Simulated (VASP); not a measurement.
**CaFe2As2: how cutoff and mesh change the moments**

How far do the magnetic moments of CaFe2As2 depend on cutoff and mesh? The starting structure is a computed structure from the Materials Project. The reference starts from antiferromagnetic moments, in one pattern that fits into this cell.

Main program and level: VASP 6.6.1; Kohn-Sham DFT with plane waves and PAW; PBEsol.

## (1) Starting point

The structure is orthorhombic, space group Fmmm (No. 69). The conventional cell has a = 5.488 Å, b = 5.495 Å, c = 11.802 Å, α = 90.00°, β = 90.00°, γ = 90.00°. Nearest to As lie 4 Fe at 2.45 Å and 1 As at 2.92 Å and 4 Ca at 3.11 Å. Nearest to Fe lie 4 As at 2.45 Å. Nearest to Ca lie 8 As at 3.11 Å. Farther neighbours are not listed.

Coordinates:

```cif
data_structure
_symmetry_space_group_name_H-M 'Fmmm'
_symmetry_Int_Tables_number 69
_cell_length_a 5.4880
_cell_length_b 5.4952
_cell_length_c 11.8024
_cell_angle_alpha 90.000
_cell_angle_beta 90.000
_cell_angle_gamma 90.000
_cell_volume 355.93
loop_
_atom_site_label
_atom_site_type_symbol
_atom_site_symmetry_multiplicity
_atom_site_Wyckoff_symbol
_atom_site_fract_x
_atom_site_fract_y
_atom_site_fract_z
_atom_site_occupancy
As1 As 8 i 0.00000 0.00000 0.12376 1
Fe1 Fe 8 f 0.75000 0.25000 0.25000 1
Ca1 Ca 4 b 0.50000 0.00000 0.00000 1
```

## (2) Reference run

Input file INCAR:

```
SYSTEM = CaFe2As2
PREC = Accurate
ENCUT = 400
EDIFF = 1E-07
NELM = 200
ISMEAR = 1
SIGMA = 0.15
LREAL = .FALSE.
ALGO = Normal
GGA = PS
NBANDS = 26
ISPIN = 2
MAGMOM = 0 0 3.6 -3.6 0
LASPH = .TRUE.
LMAXMIX = 4
LORBIT = 11
LWAVE = .FALSE.
LCHARG = .FALSE.
KPAR = 8
```

Input file POSCAR:

```
CaFe2As2
1.0
    0.0000000000      2.7476037344      5.9011939204
    2.7440008356      0.0000000000      5.9011939204
    2.7440008356      2.7476037344      0.0000000000
As Fe Ca
2 2 1
Direct
    0.1237645000      0.1237645000      0.8762355000
    0.8762355000      0.8762355000      0.1237645000
    0.7500000000      0.7500000000      0.7500000000
    0.2500000000      0.2500000000      0.2500000000
    0.5000000000      0.5000000000      0.5000000000
```

Input file KPOINTS:

```
Automatic mesh
0
Gamma
8 8 8
0 0 0
```

The projector-augmented-wave data sets are As, Fe and Ca_sv (PBE family, release 64).

The run is started by

```bash
> mpirun -np 8 vasp_std
```

Log:

```text
[banner, memory and clock lines left out]
running    8 mpi-ranks, on    1 nodes
 distrk:  each k-point on    1 cores,    8 groups
 distr:  one band on    1 cores,    1 groups

 POSCAR found type information on POSCAR AsFeCa
 POSCAR found :  3 types and       5 ions
|                                                                             |
|           W    W    AA    RRRRR   N    N  II  N    N   GGGG   !!!           |
|           W    W   A  A   R    R  NN   N  II  NN   N  G    G  !!!           |
|           W    W  A    A  R    R  N N  N  II  N N  N  G       !!!           |
|           W WW W  AAAAAA  RRRRR   N  N N  II  N  N N  G  GGG   !            |
|           WW  WW  A    A  R   R   N   NN  II  N   NN  G    G                |
|           W    W  A    A  R    R  N    N  II  N    N   GGGG   !!!           |
|                                                                             |
|     For optimal performance we recommend to set                             |
|       NCORE = 2 up to number-of-cores-per-socket                            |
|     NCORE specifies how many cores store one orbital (NPAR=cpu/NCORE).      |
|     This setting can greatly improve the performance of VASP for DFT.       |
|     The default, NCORE=1 might be grossly inefficient on modern             |
|     multi-core architectures or massively parallel machines. Do your        |
|     Unfortunately you need to use the default for GW and RPA                |
|     calculations (for HF NCORE is supported but not extensively tested      |
|     yet).                                                                   |
|                                                                             |

|                                                                             |
|               ----> ADVICE to this user running VASP <----                  |
|                                                                             |
|     You enforced a specific xc type in the INCAR file but a different       |
|     [... a line on the potential file left out ...]
|     I HOPE YOU KNOW WHAT YOU ARE DOING!                                     |
|                                                                             |

 LDA part: xc-table for (Slater+PW92), standard interpolation
 POSCAR, INCAR and KPOINTS ok, starting setup
 FFT: planning ... GRIDC
 FFT: planning ... GRID_SOFT
 FFT: planning ... GRID
 WAVECAR not read
 entering main loop
       N       E                     dE             d eps       ncg     rms          rms(c)
DAV:   1     0.247570718305E+03    0.24757E+03   -0.13551E+04  9880   0.115E+03
DAV:   2    -0.164369779369E+02   -0.26401E+03   -0.25509E+03  9882   0.329E+02
DAV:   3    -0.356055713597E+02   -0.19169E+02   -0.18568E+02 16176   0.893E+01
DAV:   4    -0.365225849179E+02   -0.91701E+00   -0.90671E+00 14808   0.177E+01
DAV:   5    -0.365768736109E+02   -0.54289E-01   -0.54218E-01 16896   0.347E+00    0.204E+01
DAV:   6    -0.523084487280E+02   -0.15732E+02   -0.14198E+02 14312   0.136E+02    0.532E+01
DAV:   7    -0.324653527381E+02    0.19843E+02   -0.57173E+01 13424   0.985E+01    0.570E+00
DAV:   8    -0.325231372123E+02   -0.57784E-01   -0.61828E+00 15832   0.154E+01    0.255E+00
DAV:   9    -0.324164922993E+02    0.10664E+00   -0.64654E-01 15832   0.657E+00    0.111E+00
DAV:  10    -0.324205852058E+02   -0.40929E-02   -0.76213E-02 14054   0.174E+00    0.420E-01
DAV:  11    -0.324203735067E+02    0.21170E-03   -0.70709E-03 16268   0.666E-01    0.496E-01
DAV:  12    -0.324194529563E+02    0.92055E-03   -0.31501E-03 15518   0.615E-01    0.103E-01
DAV:  13    -0.324194885547E+02   -0.35598E-04   -0.88406E-04 13644   0.216E-01    0.510E-02
DAV:  14    -0.324194841596E+02    0.43951E-05   -0.68728E-05 14786   0.645E-02    0.252E-02
DAV:  15    -0.324194859282E+02   -0.17686E-05   -0.22832E-05 16720   0.422E-02    0.969E-03
DAV:  16    -0.324194864359E+02   -0.50768E-06   -0.35306E-06 14014   0.173E-02    0.312E-03
DAV:  17    -0.324194863943E+02    0.41604E-07   -0.58255E-07 13376   0.565E-03
   1 F= -.32419486E+02 E0= -.32416385E+02  d E =-.930477E-02  mag=    -0.0000
```

Run time: 39 s. Hardware: 8 MPI ranks of Intel Xeon 6975P-C (Granite Rapids), shared host; peak memory 3.4 GiB; 5.1 min of CPU time.

The logs omit lines about the potential files and the build; timing stands in the text.

OUTCAR, selected parts (step 2):

```text
ion  position               nearest neighbor table
   1  0.124  0.124  0.876-   4 2.45   4 2.45   3 2.45   3 2.45
   2  0.876  0.876  0.124-   3 2.45   3 2.45   4 2.45   4 2.45
   3  0.750  0.750  0.750-   2 2.45   2 2.45   1 2.45   1 2.45   4 2.74   4 2.74   4 2.75   4 2.75

  LATTYP: Found a face centered orthorhombic cell.
 ALAT       =     5.4880016712
 B/A-ratio  =     1.0013130094
 C/A-ratio  =     2.1505802199

 Subroutine GETGRP returns: Found  8 space group operations
 (whereof  8 operations were pure point group operations)

The static configuration has the point symmetry D_2h.

 Found     95 irreducible k-points:

   k-points           NKPTS =     95   k-points in BZ     NKDIM =     95   number of bands    NBANDS=     26

   dimension x,y,z NGX =    42 NGY =   42 NGZ =   28
   dimension x,y,z NGXF=    84 NGYF=   84 NGZF=   56

   ENCUT  =  400.0 eV  29.40 Ry    5.42 a.u.  10.62 10.61  6.33*2*pi/ulx,y,z

   NELECT =      36.0000    total number of electrons

 k-points in reciprocal lattice and weights: Automatic mesh
   0.00000000  0.00000000  0.00000000       0.002
   0.12500000 -0.00000000  0.00000000       0.016
   0.25000000 -0.00000000  0.00000000       0.016
   0.37500000 -0.00000000 -0.00000000       0.016
   0.50000000 -0.00000000  0.00000000       0.008
   0.12500000  0.12500000  0.00000000       0.004
   0.25000000  0.12500000  0.00000000       0.016
   0.37500000  0.12500000 -0.00000000       0.016
   0.50000000  0.12500000 -0.00000000       0.016
[...]
-0.12500000  0.37500000  0.50000000       0.004
   0.00000000  0.50000000  0.50000000       0.002

 average (electrostatic) potential at core
       1 -49.0849       2 -49.0849       3 -43.6874       4 -43.6874       5 -44.5498

 E-fermi :   5.3514

 spin component 1
 k-point     1 :       0.0000    0.0000    0.0000
  band No.  band energies     occupation
    ...
     14       3.3635      1.00000
     15       4.9555      1.00061
     16       5.0322      1.00517
     17       5.0333      1.00530
     18       5.2446      0.96398
     19       5.9491     -0.00000
     20       6.0612     -0.00000
     21       6.9798     -0.00000
     22       6.9801     -0.00000
     23       7.4531     -0.00000
    ...

 k-point     2 :       0.1250   -0.0000    0.0000
  band No.  band energies     occupation
    ...
     14       3.4178      1.00000
     15       4.5912      1.00000
     16       4.9502      1.00051
     17       4.9943      1.00194
     18       5.2647      0.91009
     19       5.7915     -0.00013
     20       6.0986     -0.00000
     21       6.7899     -0.00000
     22       6.9955     -0.00000
     23       8.1173     -0.00000
    ...

 k-point     3 :       0.2500   -0.0000    0.0000
  band No.  band energies     occupation
    ...
     14       3.4192      1.00000
     15       4.1569      1.00000
     16       4.7243      1.00000
     17       4.8264      1.00000
     18       5.2704      0.89156
     19       5.5759     -0.02781
     20       6.1340     -0.00000
     21       6.6279     -0.00000
     22       7.4403     -0.00000
     23       7.7678     -0.00000
    ...

 k-point     4 :       0.3750   -0.0000   -0.0000
  band No.  band energies     occupation
    ...
     14       3.5775      1.00000
     15       3.8944      1.00000
     16       4.4255      1.00000
     17       4.5809      1.00000
     18       5.2241      1.00159
     19       5.5915     -0.02306
     20       5.9553     -0.00000
     21       6.8594     -0.00000
     22       6.9842     -0.00000
     23       8.2195     -0.00000
    ...

 k-point     5 :       0.5000   -0.0000    0.0000
  band No.  band energies     occupation
    ...
     14       3.6678      1.00000
     15       3.7535      1.00000
     16       4.2238      1.00000
     17       4.4833      1.00000
     18       5.2060      1.02166
     19       5.7434     -0.00069
     20       5.8629     -0.00001
     21       6.3497     -0.00000
     22       7.3308     -0.00000
     23       8.2198     -0.00000
    ...

 k-point     6 :       0.1250    0.1250    0.0000
  band No.  band energies     occupation
    ...
     14       3.3738      1.00000
     15       4.8512      1.00001
     16       5.0471      1.00728
     17       5.0484      1.00749
     18       5.2375      0.97889
     19       6.0615     -0.00000
     20       6.0853     -0.00000
     21       7.0478     -0.00000
     22       7.0487     -0.00000
     23       7.3649     -0.00000
    ...

  Total       -3.2770759     -3.3557382     -5.3218258      0.0000000      0.0000000      0.0000000
  in kB      -59.0050071    -60.4213509    -95.8215118      0.0000000      0.0000000      0.0000000
  external PRESSURE =     -71.7492899 kB  Pullay stress =       0.0000000 kB

  energy-cutoff  :      400.00
  volume of cell :       88.98
      direct lattice vectors                 reciprocal lattice vectors
     0.000000000  2.747603734  5.901193920    -0.182215688  0.181976751  0.084728617
     2.744000836  0.000000000  5.901193920     0.182215688 -0.181976751  0.084728617
     2.744000836  2.747603734  0.000000000     0.182215688  0.181976751 -0.084728617

 POSITION                                       TOTAL-FORCE (eV/Angst)
 -----------------------------------------------------------------------------------
      2.74400      2.74760      1.46072        -0.000000     -0.000000      1.904119
      2.74400      2.74760     10.34167        -0.000000     -0.000000     -1.904119
      4.11600      4.12141      8.85179        -0.000000      0.000000     -0.000000
      1.37200      1.37380      2.95060         0.000000     -0.000000     -0.000000
      2.74400      2.74760      5.90119        -0.000000     -0.000000     -0.000000
 -----------------------------------------------------------------------------------
    total drift:                               -0.000000     -0.000000      0.000000

  FREE ENERGIE OF THE ION-ELECTRON SYSTEM (eV)
  ---------------------------------------------------
  free  energy   TOTEN  =       -32.4194863943 eV

  energy  without entropy=      -32.4101816273  energy(sigma->0) =      -32.41638481

 total charge
# of ion       s       p       d       tot
------------------------------------------
    1        1.218   1.549   0.061   2.828
    2        1.218   1.549   0.061   2.828
    3        0.375   0.435   6.312   7.123
    4        0.375   0.435   6.312   7.123
    5        2.030   5.842   0.268   8.140
--------------------------------------------------
tot          5.216   9.811  13.014  28.041

 magnetization (x)
# of ion       s       p       d       tot
------------------------------------------
    1        0.000   0.000   0.000   0.000
    2        0.000   0.000   0.000   0.000
    3        0.026   0.038   1.961   2.026
    4       -0.026  -0.038  -1.961  -2.026
    5        0.000   0.000   0.000   0.000
--------------------------------------------------
tot          0.000   0.000   0.000   0.000

[... 1 further part left out ...]
```

Another run with the same input but another start ends lower by 18 meV an atom, with moments of up to 2.4 μB and 4.9 μB a cell; so the state that PBEsol gives here isn't the lowest.

The PAW data sets were made with PBE, which is usual practice but a small mismatch for other functionals. At this level the cell is under a tension of 7.2 GPa, so at these settings it is away from equilibrium.

Reference: the moments inside the Fe spheres have a mean size of 2.03 μB, and the cell carries 0.00 μB, with no gap.

## (3) Run with a 5×5×5 mesh

Against step 2 the input has a 5×5×5 mesh.

INCAR is that of step 2.

POSCAR is that of step 2.

Input file KPOINTS:

```
Automatic mesh
0
Gamma
5 5 5
0 0 0
```

The run is started by

```bash
> mpirun -np 8 vasp_std
```

Log:

```text
[banner, memory and clock lines left out]
running    8 mpi-ranks, on    1 nodes
[...]
[... a notice as in an earlier step ...]

 [... a notice as in an earlier step ...]

 LDA part: xc-table for (Slater+PW92), standard interpolation
 POSCAR, INCAR and KPOINTS ok, starting setup
[...]
entering main loop
       N       E                     dE             d eps       ncg     rms          rms(c)
DAV:   1     0.246319482992E+03    0.24632E+03   -0.13613E+04  2808   0.115E+03
DAV:   2    -0.167261562080E+02   -0.26305E+03   -0.25403E+03  2810   0.330E+02
DAV:   3    -0.356079406059E+02   -0.18882E+02   -0.18254E+02  4604   0.888E+01
DAV:   4    -0.365126236797E+02   -0.90468E+00   -0.89430E+00  4214   0.177E+01
[...]
DAV:  15    -0.324294280439E+02   -0.15286E-05   -0.24527E-05  4696   0.370E-02    0.920E-03
DAV:  16    -0.324294287154E+02   -0.67151E-06   -0.33489E-06  3862   0.158E-02    0.329E-03
DAV:  17    -0.324294286986E+02    0.16800E-07   -0.36074E-07  3088   0.533E-03
   1 F= -.32429429E+02 E0= -.32428017E+02  d E =-.423399E-02  mag=    -0.0000
```

Wall time 24 s (8 MPI ranks); peak memory 2.3 GiB; 2.6 min of CPU time.

From OUTCAR (step 3):

```text
  Total       -3.2926177     -3.3736098     -5.2269051      0.0000000      0.0000000      0.0000000
  in kB      -59.2848432    -60.7431363    -94.1124287      0.0000000      0.0000000      0.0000000
  external PRESSURE =     -71.3801361 kB  Pullay stress =       0.0000000 kB

 POSITION                                       TOTAL-FORCE (eV/Angst)
 -----------------------------------------------------------------------------------
      2.74400      2.74760      1.46072        -0.000000     -0.000000      1.878082
      2.74400      2.74760     10.34167        -0.000000     -0.000000     -1.878082
      4.11600      4.12141      8.85179         0.000000     -0.000000      0.000000
      1.37200      1.37380      2.95060        -0.000000      0.000000      0.000000
      2.74400      2.74760      5.90119        -0.000000     -0.000000      0.000000
 -----------------------------------------------------------------------------------
    total drift:                               -0.000000     -0.000000      0.000000

  FREE ENERGIE OF THE ION-ELECTRON SYSTEM (eV)
  ---------------------------------------------------
  free  energy   TOTEN  =       -32.4294286986 eV

  energy  without entropy=      -32.4251947117  energy(sigma->0) =      -32.42801737

 magnetization (x)
# of ion       s       p       d       tot
------------------------------------------
    1        0.000   0.000   0.000   0.000
    2        0.000   0.000   0.000   0.000
    3        0.026   0.039   1.976   2.041
    4       -0.026  -0.039  -1.976  -2.041
    5        0.000   0.000   0.000   0.000
--------------------------------------------------
tot          0.000   0.000   0.000   0.000

[... 1 part as in an earlier step ...]

[... 2 further parts left out ...]
[key lines of the parts left out:]
E-fermi :   5.3498
```

A 5×5×5 mesh: the moments inside the Fe spheres have a mean size of 2.04 μB, and the cell carries 0.00 μB, with no gap.

## (4) Run with a 12×12×12 mesh

Against step 2 the input has a 12×12×12 mesh.

INCAR is that of step 3.

POSCAR is that of step 3.

Input file KPOINTS:

```
Automatic mesh
0
Gamma
12 12 12
0 0 0
```

The run is started by

```bash
> mpirun -np 8 vasp_std
```

Log:

```text
[... set-up lines as in an earlier step ...]
 entering main loop
       N       E                     dE             d eps       ncg     rms          rms(c)
DAV:   1     0.247573408008E+03    0.24757E+03   -0.13532E+04 29120   0.115E+03
DAV:   2    -0.163429780711E+02   -0.26392E+03   -0.25482E+03 29124   0.330E+02
DAV:   3    -0.355855957783E+02   -0.19243E+02   -0.18628E+02 47440   0.897E+01
DAV:   4    -0.365205207055E+02   -0.93492E+00   -0.92374E+00 43752   0.179E+01
[...]
DAV:  15    -0.324194924534E+02   -0.18598E-05   -0.23347E-05 49468   0.428E-02    0.989E-03
DAV:  16    -0.324194929487E+02   -0.49528E-06   -0.35889E-06 41458   0.177E-02    0.316E-03
DAV:  17    -0.324194929028E+02    0.45819E-07   -0.62424E-07 39574   0.576E-03
   1 F= -.32419493E+02 E0= -.32416549E+02  d E =-.883136E-02  mag=    -0.0000
```

Run time: 2.3 min. Hardware: 8 MPI ranks; peak memory 6.4 GiB; 16 min of CPU time.

(Part 1 of 2 ends here.)

[Lines on the potential files, build, host, timing and source positions are cut from VASP's logs without a mark.]

[Logs are printed without paths, hosts, clocks, repeated set-up lines and the standing remarks that a program may print on its own settings, such as how far it seeks lower states.]

[Hosts, paths, dates, database ids (printed as entryN), source tags and the programs' standing remarks are cut or masked in the printed files.]
